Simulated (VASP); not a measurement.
# NaCl (P1) in VASP: further runs

The runs below take NaCl through single point, with PBE.

Program: VASP 6.6.1. These are calculated values, not measurements. Logs are shortened: lines on timing, memory, paths and dates and some standing lists are left out, and cuts for length are marked.

## Step 1: The cell of the first run

The typed cell holds 16 atoms: a = 7.948 Å, b = 7.948 Å, c = 7.948 Å, α = 60.00°, β = 60.00°, γ = 60.00°.

## Step 2: Single point, PBE

INCAR

```
SYSTEM = NaCl
PREC = Accurate
ENCUT = 520
EDIFF = 1E-6
ISMEAR = 0
SIGMA = 0.01
LREAL = Auto
LASPH = .TRUE.
NELM = 100
ALGO = Normal
ISIF = 2
LWAVE = .FALSE.
LCHARG = .FALSE.
GGA = PE
NBANDS = 70
```

KPOINTS

```
regular mesh
0
G
  2 2 2
  0 0 0
```

POSCAR

```
NaCl
1.0
    0.0000000000      5.6200000000      5.6200000000
    5.6200000000      0.0000000000      5.6200000000
    5.6200000000      5.6200000000      0.0000000000
Na Cl
8 8
Direct
    0.0368574110     -0.0108713989     -0.0066404982
    0.4927833441      0.0221968852      0.0030434458
    0.0150550587      0.5099643912     -0.0177610249
    0.4705274167      0.5291695963      0.0063216951
   -0.0273591032     -0.0054793483      0.5121608304
    0.4988428397     -0.0021819732      0.5138408199
   -0.0079497351      0.5041015395      0.4651351661
    0.5049771323      0.5125256716      0.4857324233
    0.2245899119      0.2404153347      0.2807623300
    0.7510437596      0.2403599814      0.2293434442
    0.2468391751      0.7815520337      0.2484169247
    0.7614650404      0.7554914182      0.2211716939
    0.2676025709      0.2563654950      0.7362487935
    0.7595979976      0.2378934591      0.7561846311
    0.2576345297      0.7079367012      0.7859719151
    0.7417754832      0.7414474837      0.7666521378
```

Potentials or basis: VASP PAW PBE potentials, release 64 (Na_pv, Cl).

Command:

```bash
$ cat potpaw_PBE.64/Na_pv/POTCAR potpaw_PBE.64/Cl/POTCAR > POTCAR
$ mpirun -np 1 vasp_std > vasp.out
```

OUTCAR:

```text
SYSTEM = NaCl
   PREC = Accurate
   ENCUT = 520
   EDIFF = 1E-6
   ISMEAR = 0
   LREAL = Auto
   LASPH = .TRUE.
   NELM = 100
   ISIF = 2
   GGA = PE

 ion  position               nearest neighbor table
   1  0.037  0.989  0.993-  11 2.63
   2  0.493  0.022  0.003-  14 2.72
   3  0.015  0.510  0.982-  15 2.49  12 2.72
   4  0.471  0.529  0.006-  15 2.45  16 2.73
   5  0.973  0.995  0.512-  11 2.70  16 2.72
   6  0.499  0.998  0.514-  13 2.71
   7  0.992  0.504  0.465-   9 2.54  12 2.67
   8  0.505  0.513  0.486-
   9  0.225  0.240  0.281-   7 2.54
  10  0.751  0.240  0.229-
  11  0.247  0.782  0.248-   1 2.63   5 2.70
  12  0.761  0.755  0.221-   7 2.67   3 2.72
  13  0.268  0.256  0.736-   6 2.71
  14  0.760  0.238  0.756-   2 2.72
  15  0.258  0.708  0.786-   4 2.45   3 2.49
  16  0.742  0.741  0.767-   5 2.72   4 2.73

  LATTYP: Found a face centered cubic cell.
 ALAT       =    11.2400000000

  Lattice vectors:

 A1 = (   0.0000000000,   5.6200000000,   5.6200000000)
 A2 = (   5.6200000000,   0.0000000000,   5.6200000000)
 A3 = (   5.6200000000,   5.6200000000,   0.0000000000)

Analysis of symmetry for initial positions (statically):
=====================================================================
 Subroutine PRICEL returns:
 Original cell was already a primitive cell.

 Routine SETGRP: Setting up the symmetry group for a
 face centered cubic supercell.

 Subroutine GETGRP returns: Found  1 space group operations
 (whereof  1 operations were pure point group operations)
 out of a pool of 48 trial point group operations.

The static configuration has the point symmetry C_1 .

Analysis of symmetry for dynamics (positions and initial velocities):
=====================================================================
 Subroutine PRICEL returns:
 Original cell was already a primitive cell.

 Routine SETGRP: Setting up the symmetry group for a
 face centered cubic supercell.

 Subroutine GETGRP returns: Found  1 space group operations
 (whereof  1 operations were pure point group operations)
 out of a pool of 48 trial point group operations.

The dynamic configuration has the point symmetry C_1 .

 Subroutine INISYM returns: Found  1 space group operations
 (whereof  1 operations are pure point group operations),
 and found     1 'primitive' translations

----------------------------------------------------------------------------------------

                                     Primitive cell

  volume of cell :     355.0087

  direct lattice vectors                    reciprocal lattice vectors
     0.000000000  5.620000000  5.620000000    -0.088967972  0.088967972  0.088967972
     5.620000000  0.000000000  5.620000000     0.088967972 -0.088967972  0.088967972
     5.620000000  5.620000000  0.000000000     0.088967972  0.088967972 -0.088967972

  length of vectors
     7.947880221  7.947880221  7.947880221     0.154097047  0.154097047  0.154097047

  position of ions in fractional coordinates (direct lattice)
     0.036857411  0.989128601  0.993359502
     0.492783344  0.022196885  0.003043446
     0.015055059  0.509964391  0.982238975
     0.470527417  0.529169596  0.006321695
     0.972640897  0.994520652  0.512160830
     0.498842840  0.997818027  0.513840820
[... 8 lines left out ...]
     0.257634530  0.707936701  0.785971915
     0.741775483  0.741447484  0.766652138

  ion indices of the primitive-cell ions
   primitive index   ion index
                 1           1
                 2           2
                 3           3
                 4           4
                 5           5
                 6           6
[... 8 lines left out ...]
                15          15
                16          16

----------------------------------------------------------------------------------------

 KPOINTS: regular mesh

Automatic generation of k-mesh.
 Grid dimensions read from file:
 generate k-points for:    2    2    2

 Generating k-lattice:

  Cartesian coordinates                     Fractional coordinates (reciprocal lattice)
    -0.044483986  0.044483986  0.044483986     0.500000000  0.000000000  0.000000000
     0.044483986 -0.044483986  0.044483986     0.000000000  0.500000000  0.000000000
     0.044483986  0.044483986 -0.044483986     0.000000000  0.000000000  0.500000000

  Length of vectors
     0.077048523  0.077048523  0.077048523

  Shift w.r.t. Gamma in fractional coordinates (k-lattice)
     0.000000000  0.000000000  0.000000000

 Subroutine IBZKPT returns following result:
 ===========================================

 Found      8 irreducible k-points:

 Following reciprocal coordinates:
            Coordinates               Weight
  0.000000  0.000000  0.000000      1.000000
  0.500000  0.000000  0.000000      1.000000
  0.000000  0.500000  0.000000      1.000000
  0.000000  0.000000  0.500000      1.000000
  0.500000  0.500000  0.500000      1.000000
  0.500000  0.500000  0.000000      1.000000
  0.000000  0.500000  0.500000      1.000000
  0.500000  0.000000  0.500000      1.000000
   k-points           NKPTS =      8   k-points in BZ     NKDIM =      8   number of bands    NBANDS=     70
   number of dos      NEDOS =    301   number of ions     NIONS =     16
   total plane-waves  NPLWV = 216000
   dimension x,y,z NGX =    60 NGY =   60 NGZ =   60
   dimension x,y,z NGXF=   120 NGYF=  120 NGZF=  120
   ions per type =               8   8
   NGX,Y,Z   is equivalent  to a cutoff of  12.55, 12.55, 12.55 a.u.
   NGXF,Y,Z  is equivalent  to a cutoff of  25.10, 25.10, 25.10 a.u.
 SYSTEM =  NaCl
   PREC   = accura    normal or accurate (medium, high low for compatibility)
   ISTART =      0    job   : 0-new  1-cont  2-samecut
   ICHARG =      2    charge: 1-file 2-atom 10-const
   ISPIN  =      1    spin polarized calculation?
   LNONCOLLINEAR =      F non collinear calculations
   LSORBIT =      F    spin-orbit coupling
   LASPH  =      T    aspherical Exc in radial PAW
   ENCUT  =  520.0 eV  38.22 Ry    6.18 a.u.  14.78 14.78 14.78*2*pi/ulx,y,z
   NELM   =    100;   NELMIN=  2; NELMDL= -5     # of ELM steps
   EDIFF  = 0.1E-05   stopping-criterion for ELM
   LREAL  =      T    real-space projection
   EDIFFG = 0.1E-04   stopping-criterion for IOM
   NSW    =      0    number of steps for IOM
   IBRION =     -1    ionic relax: 0-MD 1-quasi-New 2-CG
   NFREE  =      0    steps in history (QN), initial steepest desc. (CG)
   ISIF   =      2    stress and relaxation
   ISYM   =      2    0-nonsym 1-usesym 2-fastsym
   POTIM  = 0.5000    time-step for ionic-motion
   TEBEG  =    0.0;   TEEND  =   0.0 temperature during run
   PSTRESS=    0.0 pullay stress
   NELECT =     112.0000    total number of electrons
   NUPDOWN=      -1.0000    fix difference up-down
   EMIN   =  10.00;   EMAX   =-10.00  energy-range for DOS
   EFERMI =   0.00;   METHOD = LEGACY
   ISMEAR =     0;   SIGMA  =   0.01  broadening in eV -4-tet -1-fermi 0-gaus
   EFERMI_NEDOS =   21; number of points for ismear=-14 and -15
   IALGO  =     38    algorithm
   IMIX   =      4    mixing-type and parameters
     AMIX     =   0.40;   BMIX     =  1.00
     AMIX_MAG =   1.60;   BMIX_MAG =  1.00
  volume/ion in A,a.u.               =      22.19       149.73
  Fermi-wavevector in a.u.,A,eV,Ry     =   1.114469  2.106040 16.898985  1.242040
  Thomas-Fermi vector in A             =   2.251064
   LORBIT       =      0    0 simple, 1 ext, 2 COOP (PROOUT), +10 PAW based schemes
   GGA     = PE    functional components
   LHFCALC =     F    Hartree Fock is set to
   AEXX    =    0.0000 exact exchange contribution
   IVDW    =     0    specifies the selected vdW correction
   LEPSILON=     F    determine dielectric tensor
   LRPA    =     F    only Hartree local field effects (RPA)
 non-spin polarized calculation
 Gauss-broadening in eV      SIGMA  =   0.01
  energy-cutoff  :      520.00
  volume of cell :      355.01
 maximum number of plane-waves:      9588
 NGX is ok and might be reduce to    60
   NGX = 29   NGY = 29   NGZ = 29

 number of electron     111.9999984 magnetization

 Free energy of the ion-electron system (eV)
  ---------------------------------------------------
  ext. energy  EPLUGINS =         0.00000000
  ---------------------------------------------------
  free energy    TOTEN  =       -53.51405323 eV

  energy without entropy =      -53.51405323  energy(sigma->0) =      -53.51405323

 E-fermi :  -0.4125     XC(G=0):  -8.1984

 val. band max:       -0.4954884825   @ k =   0.0000   0.0000   0.0000
 cond. band min:       4.4377415936   @ k =   0.0000   0.0000   0.0000
 fundamental gap:      4.9332300761
 Fermi energy:        -0.4125445880

 k-point     1 :       0.0000    0.0000    0.0000
  band No.  band energies     occupation
      1     -21.6468      2.00000
      2     -21.6418      2.00000
      3     -21.6368      2.00000
      4     -21.6350      2.00000
      5     -21.6296      2.00000
      6     -21.6283      2.00000
[... 60 lines left out ...]
     67       7.4965      0.00000
     68       9.5909      0.00000

 k-point     2 :       0.5000    0.0000    0.0000
  band No.  band energies     occupation
      1     -21.6464      2.00000
      2     -21.6408      2.00000
      3     -21.6362      2.00000
      4     -21.6349      2.00000
      5     -21.6291      2.00000
      6     -21.6282      2.00000
[... 60 lines left out ...]
     67       8.5444      0.00000
     68       8.7192      0.00000

 k-point     3 :       0.0000    0.5000    0.0000
  band No.  band energies     occupation
      1     -21.6418      2.00000
      2     -21.6412      2.00000
      3     -21.6386      2.00000
      4     -21.6358      2.00000
      5     -21.6301      2.00000
      6     -21.6291      2.00000
[... 344 lines left out ...]
     67       8.6057      0.00000
     68       8.7610      0.00000

 k-point     8 :       0.5000    0.0000    0.5000
  band No.  band energies     occupation
      1     -21.6461      2.00000
      2     -21.6408      2.00000
      3     -21.6363      2.00000
      4     -21.6347      2.00000
      5     -21.6288      2.00000
      6     -21.6281      2.00000
[... 60 lines left out ...]
     67       8.6001      0.00000
     68       8.7158      0.00000
 [bands above 68 left out]

------------------------ aborting loop because EDIFF is reached ----------------------------------------

  FORCE on cell =-STRESS in cart. coord.  units (eV):
  Direction    XX          YY          ZZ          XY          YZ          ZX
  --------------------------------------------------------------------------------------
  -------------------------------------------------------------------------------------
  Total        3.7897332      4.3438412      3.8148051      0.0047557      0.3754598     -0.0211211
  in kB       17.1033142     19.6040399     17.2164653      0.0214626      1.6944748     -0.0953207
  external PRESSURE =      17.9746065 kB  Pullay stress =       0.0000000 kB

 VOLUME and BASIS-vectors are now :
 -----------------------------------------------------------------------------
  energy-cutoff  :      520.00
  volume of cell :      355.01
      direct lattice vectors                 reciprocal lattice vectors
     0.000000000  5.620000000  5.620000000    -0.088967972  0.088967972  0.088967972
     5.620000000  0.000000000  5.620000000     0.088967972 -0.088967972  0.088967972
     5.620000000  5.620000000  0.000000000     0.088967972  0.088967972 -0.088967972

 POSITION                                       TOTAL-FORCE (eV/Angst)
 -----------------------------------------------------------------------------------
     11.14158      5.78982      5.76604         0.166933     -0.492360     -0.060114
      0.14185      2.78655      2.89419        -0.061818      0.021728      0.069304
      8.38618      5.60479      2.95061        -0.109094     -0.047959     -0.806983
      3.00946      2.67989      5.61830        -0.235288      0.961902     -0.043976
      8.46755      8.34459     11.05545         0.117857      0.000041      0.126376
      8.49552      5.69128      8.41123        -0.183578     -0.117625      0.044549
[... 8 lines left out ...]
      8.39577      5.86507      5.42651        -0.071752     -0.825833      0.822728
      8.47552      8.47736      8.33571        -0.158236     -0.200713      0.120544
 -----------------------------------------------------------------------------------
    total drift:                               -0.001296      0.000757      0.000984

  FREE ENERGIE OF THE ION-ELECTRON SYSTEM (eV)
  ---------------------------------------------------
  free  energy   TOTEN  =       -53.5140532321 eV

  energy  without entropy=      -53.5140532321  energy(sigma->0) =      -53.51405323
```

Run time: 3.2 min. Hardware: 1 thread of Intel Xeon 6975P-C (Granite Rapids), shared host; peak memory 0.51 GiB.

Results:

| Quantity | Value |
| --- | --- |
| Free energy | -53.5141 eV |
| Pressure | 1.8 GPa |
| Largest force | 1.168 eV/Å |
| Band gap on the k mesh | 4.93 eV, direct |

Forces on the atoms (eV/Å):
```
Na   0.167 -0.492 -0.060
Na  -0.062  0.022  0.069
Na  -0.109 -0.048 -0.807
Na  -0.235  0.962 -0.044
Na   0.118  0.000  0.126
Na  -0.184 -0.118  0.045
Na   0.586  0.333 -0.036
Na  -0.144  0.126 -0.035
Cl  -0.430  0.062  0.212
Cl   0.341  0.097  0.044
Cl  -0.218  0.251 -0.331
Cl   0.316  0.131 -0.172
Cl   0.040 -0.109 -0.087
Cl   0.044 -0.190  0.133
Cl  -0.072 -0.826  0.823
Cl  -0.158 -0.201  0.121
```

Levels at points of the mesh, in eV from the valence-band top:
```tsv
k point	band 53	band 54	band 55	band 56	band 57	band 58	band 59	band 60
(0.00, 0.00, 0.00)	-0.32	-0.10	-0.08	0.00	4.93	7.07	7.08	7.12
(0.50, 0.00, 0.00)	-0.39	-0.35	-0.15	-0.05	6.31	6.44	7.66	7.87
(0.00, 0.50, 0.00)	-0.37	-0.34	-0.14	-0.06	6.31	6.50	7.76	7.83
(0.00, 0.00, 0.50)	-0.28	-0.23	-0.20	-0.13	6.35	6.48	7.78	7.88
(0.50, 0.50, 0.50)	-0.26	-0.23	-0.22	-0.17	6.35	6.41	7.68	7.87
(0.50, 0.50, 0.00)	-0.39	-0.36	-0.32	-0.12	6.86	6.90	7.90	7.94
(0.00, 0.50, 0.50)	-0.33	-0.30	-0.24	-0.21	6.86	6.87	7.85	7.92
(0.50, 0.00, 0.50)	-0.34	-0.31	-0.26	-0.20	6.82	6.92	7.88	7.91
```

Caveat: the k points lie up to 0.48 Å⁻¹ apart; forces of over 1 eV/Å act on the atoms, so gaps and moduli don't describe the material at rest.

## Step 3: Single point, PBE

INCAR

```
PREC = Accurate
ENCUT = 520
EDIFF = 1E-6
ISMEAR = 0
SIGMA = 0.01
LREAL = Auto
LASPH = True
NELM = 100
ALGO = Normal
ISIF = 2
LWAVE = False
LCHARG = False
GGA = PE
NBANDS = 70
```

KPOINTS

```
regular mesh
0
Gamma
  2 2 2
```

POSCAR

```
NaCl
1.0
    0.0000000000      5.6200000000      5.6200000000
    5.6200000000      0.0000000000      5.6200000000
    5.6200000000      5.6200000000      0.0000000000
Na Cl
8 8
Direct
    0.0488188648      0.0035382368     -0.0317371840
    0.5003242741      0.0210888785      0.0183254003
   -0.0019634968      0.5134274082     -0.0115193193
    0.5238817336      0.4541220281      0.0223498273
   -0.0240747653     -0.0642695699      0.5019129956
    0.4685766037     -0.0001005043      0.5109471176
    0.0287406923      0.4990618112      0.4797374161
    0.5041601118      0.5195171972      0.4629667060
    0.2785346101      0.2567477431      0.2237942475
    0.7345192810      0.2436065830      0.2769591020
    0.2419112920      0.7401686750      0.2475181613
    0.7555341358      0.7867800919      0.2596180084
    0.2506026071      0.2507639267      0.7668731506
    0.7618098849      0.2375625608      0.7192061619
    0.2516205661      0.7523772338      0.7412641122
    0.6940380998      0.7667628701      0.7952581960
```

Potentials or basis: VASP PAW PBE potentials, release 64 (Na_pv, Cl).

Command:

```bash
$ cat potpaw_PBE.64/Na_pv/POTCAR potpaw_PBE.64/Cl/POTCAR > POTCAR
$ mpirun -np 1 vasp_std > vasp.out
```

OUTCAR:

```text
PREC = Accurate
   ENCUT = 520
   EDIFF = 1E-6
   ISMEAR = 0
   LREAL = Auto
   LASPH = True
   NELM = 100
   ISIF = 2
   GGA = PE

 ion  position               nearest neighbor table
   1  0.049  0.004  0.968-  13 2.54  11 2.69  15 2.70
   2  0.500  0.021  0.018-   9 2.48  16 2.71
   3  0.998  0.513  0.988-  13 2.73
   4  0.524  0.454  0.022-   9 2.50  10 2.63
   5  0.976  0.936  0.502-  11 2.56  16 2.63  10 2.69
   6  0.469  1.000  0.511-  15 2.61  12 2.65   9 2.71
   7  0.029  0.499  0.480-  11 2.56
[... 787 lines left out ...]
  Total        5.6365867      3.0139751      6.2171232     -0.1831637     -0.1511722      0.0758398
  in kB       25.4382852     13.6022673     28.0582845     -0.8266299     -0.6822499      0.3422701
  external PRESSURE =      22.3662790 kB  Pullay stress =       0.0000000 kB

 VOLUME and BASIS-vectors are now :
 -----------------------------------------------------------------------------
  energy-cutoff  :      520.00
  volume of cell :      355.01
      direct lattice vectors                 reciprocal lattice vectors
     0.000000000  5.620000000  5.620000000    -0.088967972  0.088967972  0.088967972
     5.620000000  0.000000000  5.620000000     0.088967972 -0.088967972  0.088967972
     5.620000000  5.620000000  0.000000000     0.088967972  0.088967972 -0.088967972

 POSITION                                       TOTAL-FORCE (eV/Angst)
 -----------------------------------------------------------------------------------
      5.46152      5.71600      0.29425         0.125715     -0.321931     -0.626767
      0.22151      2.91481      2.93034        -0.642596     -0.033323      0.002124
      8.44072     11.16423      8.49443         0.211472      0.125074     -0.090228
      2.67777      3.06982      5.49638        -0.156049     -0.385969      0.615878
      8.07956      8.30545     10.74350         0.724901      0.109663      0.371668
      8.49096      5.50492      8.25284         0.137793      0.214888      0.276449
[... 8 lines left out ...]
      8.39426      5.58001      5.64247        -0.199465     -0.123006     -0.300228
      8.77856      8.36985      8.20970        -0.475011      0.255909     -0.089032
 -----------------------------------------------------------------------------------
    total drift:                                0.003376      0.002341      0.000919

  FREE ENERGIE OF THE ION-ELECTRON SYSTEM (eV)
  ---------------------------------------------------
  free  energy   TOTEN  =       -53.1027715747 eV

  energy  without entropy=      -53.1027715747  energy(sigma->0) =      -53.10277157
```

Run time: 4.2 min. Hardware: 1 thread of Intel Xeon 6975P-C (Granite Rapids), shared host; peak memory 0.5 GiB.

Results:

```
Free energy            : -53.1028 eV
Pressure               : 2.2 GPa
Largest force          : 1.030 eV/Å
Band gap on the k mesh : 4.86 eV, direct
```

Forces on the atoms (eV/Å):
```
Na   0.126 -0.322 -0.627
Na  -0.643 -0.033  0.002
Na   0.211  0.125 -0.090
Na  -0.156 -0.386  0.616
Na   0.725  0.110  0.372
Na   0.138  0.215  0.276
Na  -0.028 -0.090 -0.738
Na   0.300  0.454  0.022
Cl   0.717 -0.240 -0.699
Cl  -0.345 -0.014  0.321
Cl  -0.121  0.209  0.443
Cl  -0.514 -0.022 -0.236
Cl   0.011 -0.378  0.370
Cl   0.251  0.239  0.356
Cl  -0.199 -0.123 -0.300
Cl  -0.475  0.256 -0.089
```

Stress tensor (GPa, compression positive):
```
 2.54 -0.08  0.03
-0.08  1.36 -0.07
 0.03 -0.07  2.81
```

Caveat: the k points lie up to 0.48 Å⁻¹ apart; forces of over 1 eV/Å act on the atoms, so gaps and moduli don't describe the material at rest.
